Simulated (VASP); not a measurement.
# LuZn (Pm-3m) in VASP: notebook, part 2 of 2

VASP 6.6.1. Earlier steps stand in the parts before.

**4. Single point, r2SCAN**

This run uses another cell than the first one, of 19.88 Å³/atom.

The input, POSCAR:

```
LuZn
1.0
    3.4129891300      0.0000000000      0.0000000000
    0.0000000000      3.4129891300      0.0000000000
    0.0000000000      0.0000000000      3.4129891300
Lu Zn
1 1
Direct
    0.0000000000      0.0000000000      0.0000000000
    0.5000000000      0.5000000000      0.5000000000
```

The input, INCAR.step1:

```
SYSTEM = LuZn
PREC = Accurate
ENCUT = 520
ISMEAR = -1
SIGMA = 0.1
LREAL = .FALSE.
LASPH = .TRUE.
NELM = 100
NBANDS = 26
GGA = PE
ALGO = Normal
EDIFF = 1E-4
LWAVE = .TRUE.
LCHARG = .FALSE.
```

The input, INCAR.step2:

```
SYSTEM = LuZn
PREC = Accurate
ENCUT = 520
EDIFF = 1E-7
ISMEAR = -1
SIGMA = 0.1
LREAL = .FALSE.
LASPH = .TRUE.
NELM = 100
ALGO = Normal
ISIF = 2
LWAVE = .FALSE.
LCHARG = .TRUE.
METAGGA = R2SCAN
LMIXTAU = .TRUE.
LELF = .TRUE.
LVHAR = .TRUE.
NBANDS = 26
ISTART = 1
```

The input, KPOINTS:

```
Automatic mesh
0
G
  10 10 10
  0 0 0
```

Launch:

```console
$ cat potpaw_PBE.64/Lu/POTCAR potpaw_PBE.64/Zn/POTCAR > POTCAR
$ cp INCAR.step1 INCAR
$ mpirun -np 1 vasp_std > vasp.out
$ cp INCAR.step2 INCAR
$ mpirun -np 1 vasp_std > vasp.out
```

It took 13 min on 1 thread of Intel Xeon 8259CL, shared host; peak memory 0.22 GiB.

The run converged. Its results:

* Free energy: -47.7357 eV
* Pressure: 3.8 GPa
* Band gap on the k mesh: zero (an odd number of electrons rules out a gap without spin polarisation)

Levels at points of the mesh, in eV from the Fermi level:
| k point | band 15 | band 16 | band 17 | band 18 | band 19 | band 20 | band 21 | band 22 | band 23 | band 24 |
| --- | --- | --- | --- | --- | --- | --- | --- | --- | --- | --- |
| (0.00, 0.00, 0.00) | -5.22 | -5.22 | -5.19 | 0.20 | 0.20 | 5.38 | 5.38 | 5.38 | 5.59 | 5.59 |
| (0.50, 0.00, 0.00) | -5.17 | -5.17 | -4.61 | -4.55 | 0.77 | 1.89 | 1.89 | 5.76 | 7.07 | 8.86 |
| (0.50, 0.50, 0.00) | -5.18 | -5.17 | -4.33 | -0.60 | -0.60 | 0.06 | 3.67 | 3.67 | 7.25 | 8.25 |
| (0.50, 0.50, 0.50) | -5.19 | -5.19 | -2.27 | -2.27 | -2.27 | 0.24 | 5.66 | 5.66 | 5.66 | 7.44 |

Caveat: the cell stands under pressure; the PAW data sets were made with another functional, which shifts forces and pressure a little; spin-orbit coupling is left out, which moves the levels of the heavy elements.

**5. Single point, r2SCAN**

This run uses another cell than the first one, of 20.29 Å³/atom.

The input, POSCAR:

```
LuZn
1.0
    3.4365277300      0.0000000000      0.0000000000
    0.0000000000      3.4365277300      0.0000000000
    0.0000000000      0.0000000000      3.4365277300
Lu Zn
1 1
Direct
    0.0000000000      0.0000000000      0.0000000000
    0.5000000000      0.5000000000      0.5000000000
```

The input, INCAR.step1:

```
  PREC = Accurate
  ENCUT = 520
  ISMEAR = -1
  SIGMA = 0.1
  LREAL = F
  LASPH = T
  NELM = 80
  NBANDS = 26
  GGA = PE
  ALGO = Normal
  EDIFF = 1E-4
  LWAVE = T
  LCHARG = F
```

The input, INCAR.step2:

```
  PREC = Accurate
  ENCUT = 520
  EDIFF = 1E-6
  ISMEAR = -1
  SIGMA = 0.1
  LREAL = F
  LASPH = T
  NELM = 80
  ALGO = Normal
  ISIF = 2
  LWAVE = F
  LCHARG = F
  METAGGA = R2SCAN
  LMIXTAU = T
  NBANDS = 26
  ISTART = 1
```

The input, KPOINTS:

```
Automatic mesh
0
Gamma
  10 10 10
```

Potentials or basis: VASP PAW PBE potentials, release 64 (Lu, Zn).

Launch:

```console
$ cat potpaw_PBE.64/Lu/POTCAR potpaw_PBE.64/Zn/POTCAR > POTCAR
$ cp INCAR.step1 INCAR
$ mpirun -np 1 vasp_std > vasp.out
$ cp INCAR.step2 INCAR
$ mpirun -np 1 vasp_std > vasp.out
```

OUTCAR:

```text
PREC = Accurate
   ENCUT = 520
   EDIFF = 1E-6
   ISMEAR = -1
   LREAL = F
   LASPH = T
   NELM = 80
   ISIF = 2
   METAGGA = R2SCAN
   ISTART = 1

 ion  position               nearest neighbor table
   1  0.000  0.000  0.000-   2 2.98   2 2.98   2 2.98   2 2.98   2 2.98   2 2.98   2 2.98   2 2.98

   2  0.500  0.500  0.500-   1 2.98   1 2.98   1 2.98   1 2.98   1 2.98   1 2.98   1 2.98   1 2.98

  LATTYP: Found a simple cubic cell.
 ALAT       =     3.4365277300

  Lattice vectors:

 A1 = (   3.4365277300,   0.0000000000,   0.0000000000)
 A2 = (   0.0000000000,   3.4365277300,   0.0000000000)
 A3 = (   0.0000000000,   0.0000000000,   3.4365277300)

Analysis of symmetry for initial positions (statically):
=====================================================================
 Subroutine PRICEL returns:
 Original cell was already a primitive cell.

 Routine SETGRP: Setting up the symmetry group for a
 simple cubic supercell.

 Subroutine GETGRP returns: Found 48 space group operations
 (whereof 48 operations were pure point group operations)
 out of a pool of 48 trial point group operations.

[... 153 lines left out ...]

 Free energy of the ion-electron system (eV)
  ---------------------------------------------------
  ext. energy  EPLUGINS =         0.00000000
  ---------------------------------------------------
  free energy    TOTEN  =       -47.75192005 eV

  energy without entropy =      -47.70789134  energy(sigma->0) =      -47.72990569

 E-fermi :   2.8120     XC(G=0): -12.4787

 val. band max:        2.7564079168   @ k =   0.5000   0.3000   0.1000
 cond. band min:       2.8142473366   @ k =   0.2000   0.2000   0.2000
 fundamental gap:      0.0578394197
 Fermi energy:         2.8120402798

 k-point     1 :       0.0000    0.0000    0.0000
  band No.  band energies     occupation
      1     -55.2387      2.00000
      2     -25.1342      2.00000
      3     -25.1342      2.00000
      4     -25.1342      2.00000
      5      -5.6856      2.00000
      6      -4.8127      2.00000
[... 685 lines left out ...]
     25      12.0335      0.00000
     26      13.5954      0.00000

 [... further k-points ...]
[... 5 lines left out ...]
  --------------------------------------------------------------------------------------
  -------------------------------------------------------------------------------------
  Total        0.5384868      0.5384868      0.5384868     -0.0000000      0.0000000     -0.0000000
  in kB       21.2581821     21.2581821     21.2581821     -0.0000000      0.0000000     -0.0000000
  external PRESSURE =      21.2581821 kB  Pullay stress =       0.0000000 kB

 VOLUME and BASIS-vectors are now :
 -----------------------------------------------------------------------------
  energy-cutoff  :      520.00
  volume of cell :       40.58
      direct lattice vectors                 reciprocal lattice vectors
     3.436527730  0.000000000  0.000000000     0.290991396  0.000000000  0.000000000
     0.000000000  3.436527730  0.000000000     0.000000000  0.290991396  0.000000000
     0.000000000  0.000000000  3.436527730     0.000000000  0.000000000  0.290991396

 POSITION                                       TOTAL-FORCE (eV/Angst)
 -----------------------------------------------------------------------------------
      0.00000      0.00000      0.00000         0.000000      0.000000      0.000000
      1.71826      1.71826      1.71826         0.000000      0.000000      0.000000
 -----------------------------------------------------------------------------------
    total drift:                               -0.000000      0.000000      0.000000

  FREE ENERGIE OF THE ION-ELECTRON SYSTEM (eV)
  ---------------------------------------------------
  free  energy   TOTEN  =       -47.7519200471 eV

  energy  without entropy=      -47.7078913428  energy(sigma->0) =      -47.72990569
```

It took 11 min on 1 thread of Intel Xeon 8259CL, shared host; peak memory 0.22 GiB.

Results:

```
Free energy            : -47.7519 eV
Pressure               : 2.1 GPa
Band gap on the k mesh : zero (an odd number of electrons rules out a gap without spin polarisation)
```

Caveat: the PAW data sets were made with another functional, which shifts forces and pressure a little; spin-orbit coupling is left out, which moves the levels of the heavy elements.

**6. Single point, r2SCAN**

The input, POSCAR:

```
LuZn
1.0
    3.4597482200      0.0000000000      0.0000000000
    0.0000000000      3.4597482200      0.0000000000
    0.0000000000      0.0000000000      3.4597482200
Lu Zn
1 1
Direct
    0.0000000000      0.0000000000      0.0000000000
    0.5000000000      0.5000000000      0.5000000000
```

The input, INCAR.step1:

```
PREC = Accurate
ENCUT = 520
ISMEAR = -1
SIGMA = 0.1
LREAL = F
LASPH = T
NELM = 80
NBANDS = 26
GGA = PE
ALGO = Normal
EDIFF = 1E-4
LWAVE = T
LCHARG = F
```

The input, INCAR.step2:

```
PREC = Accurate
ENCUT = 520
EDIFF = 1E-6
ISMEAR = -1
SIGMA = 0.1
LREAL = F
LASPH = T
NELM = 80
ALGO = Normal
ISIF = 2
LWAVE = F
LCHARG = T
METAGGA = R2SCAN
LMIXTAU = T
LELF = T
LVHAR = T
NBANDS = 26
ISTART = 1
```

KPOINTS is that of step 5.

Potentials or basis: VASP PAW PBE potentials, release 64 (Lu, Zn).

Launch:

```console
$ cat potpaw_PBE.64/Lu/POTCAR potpaw_PBE.64/Zn/POTCAR > POTCAR
$ cp INCAR.step1 INCAR
$ mpirun -np 1 vasp_std > vasp.out
$ cp INCAR.step2 INCAR
$ mpirun -np 1 vasp_std > vasp.out
```

Wall time 9.4 min (1 thread of Intel Xeon 8259CL, shared host); peak memory 0.22 GiB.

It converged, with:

```
Free energy            : -47.7596 eV
Pressure               : 0.5 GPa
Band gap on the k mesh : zero (an odd number of electrons rules out a gap without spin polarisation)
```

Levels at points of the mesh, in eV from the Fermi level:
| k point | band 15 | band 16 | band 17 | band 18 | band 19 | band 20 | band 21 | band 22 | band 23 | band 24 |
| --- | --- | --- | --- | --- | --- | --- | --- | --- | --- | --- |
| (0.00, 0.00, 0.00) | -5.32 | -5.32 | -5.29 | 0.23 | 0.23 | 5.19 | 5.19 | 5.19 | 5.39 | 5.39 |
| (0.50, 0.00, 0.00) | -5.28 | -5.28 | -4.62 | -4.45 | 0.80 | 1.86 | 1.86 | 5.55 | 6.79 | 8.70 |
| (0.50, 0.50, 0.00) | -5.29 | -5.28 | -4.24 | -0.65 | -0.65 | 0.01 | 3.56 | 3.56 | 6.97 | 7.85 |
| (0.50, 0.50, 0.50) | -5.29 | -5.29 | -2.14 | -2.14 | -2.14 | 0.10 | 5.37 | 5.37 | 5.37 | 7.15 |

Caveat: the PAW data sets were made with another functional, which shifts forces and pressure a little; spin-orbit coupling is left out, which moves the levels of the heavy elements.

**7. Summary**

```csv
cell,k mesh,gap on the mesh (eV),pressure (GPa)
"a = 3.460 Å, 2 atoms",9 × 9 × 9,none,0.5
"a = 3.389 Å, 2 atoms",10 × 10 × 10,none,5.7
"a = 3.413 Å, 2 atoms",10 × 10 × 10,none,3.8
"a = 3.437 Å, 2 atoms",10 × 10 × 10,none,2.1
"a = 3.460 Å, 2 atoms",10 × 10 × 10,none,0.5
```

Alike in all rows: task single point; level r2SCAN; potentials or basis VASP PAW PBE potentials, release 64 (Lu, Zn); no spin polarisation; cutoff (eV) 520; smearing fermi-dirac 0.1 eV.

Caveats: the PAW data sets were made with another functional, which shifts forces and pressure a little; spin-orbit coupling is left out, which moves the levels of the heavy elements; the cell stands under pressure (at least some runs).

Absolute energies hang on the potentials; compare differences alone.
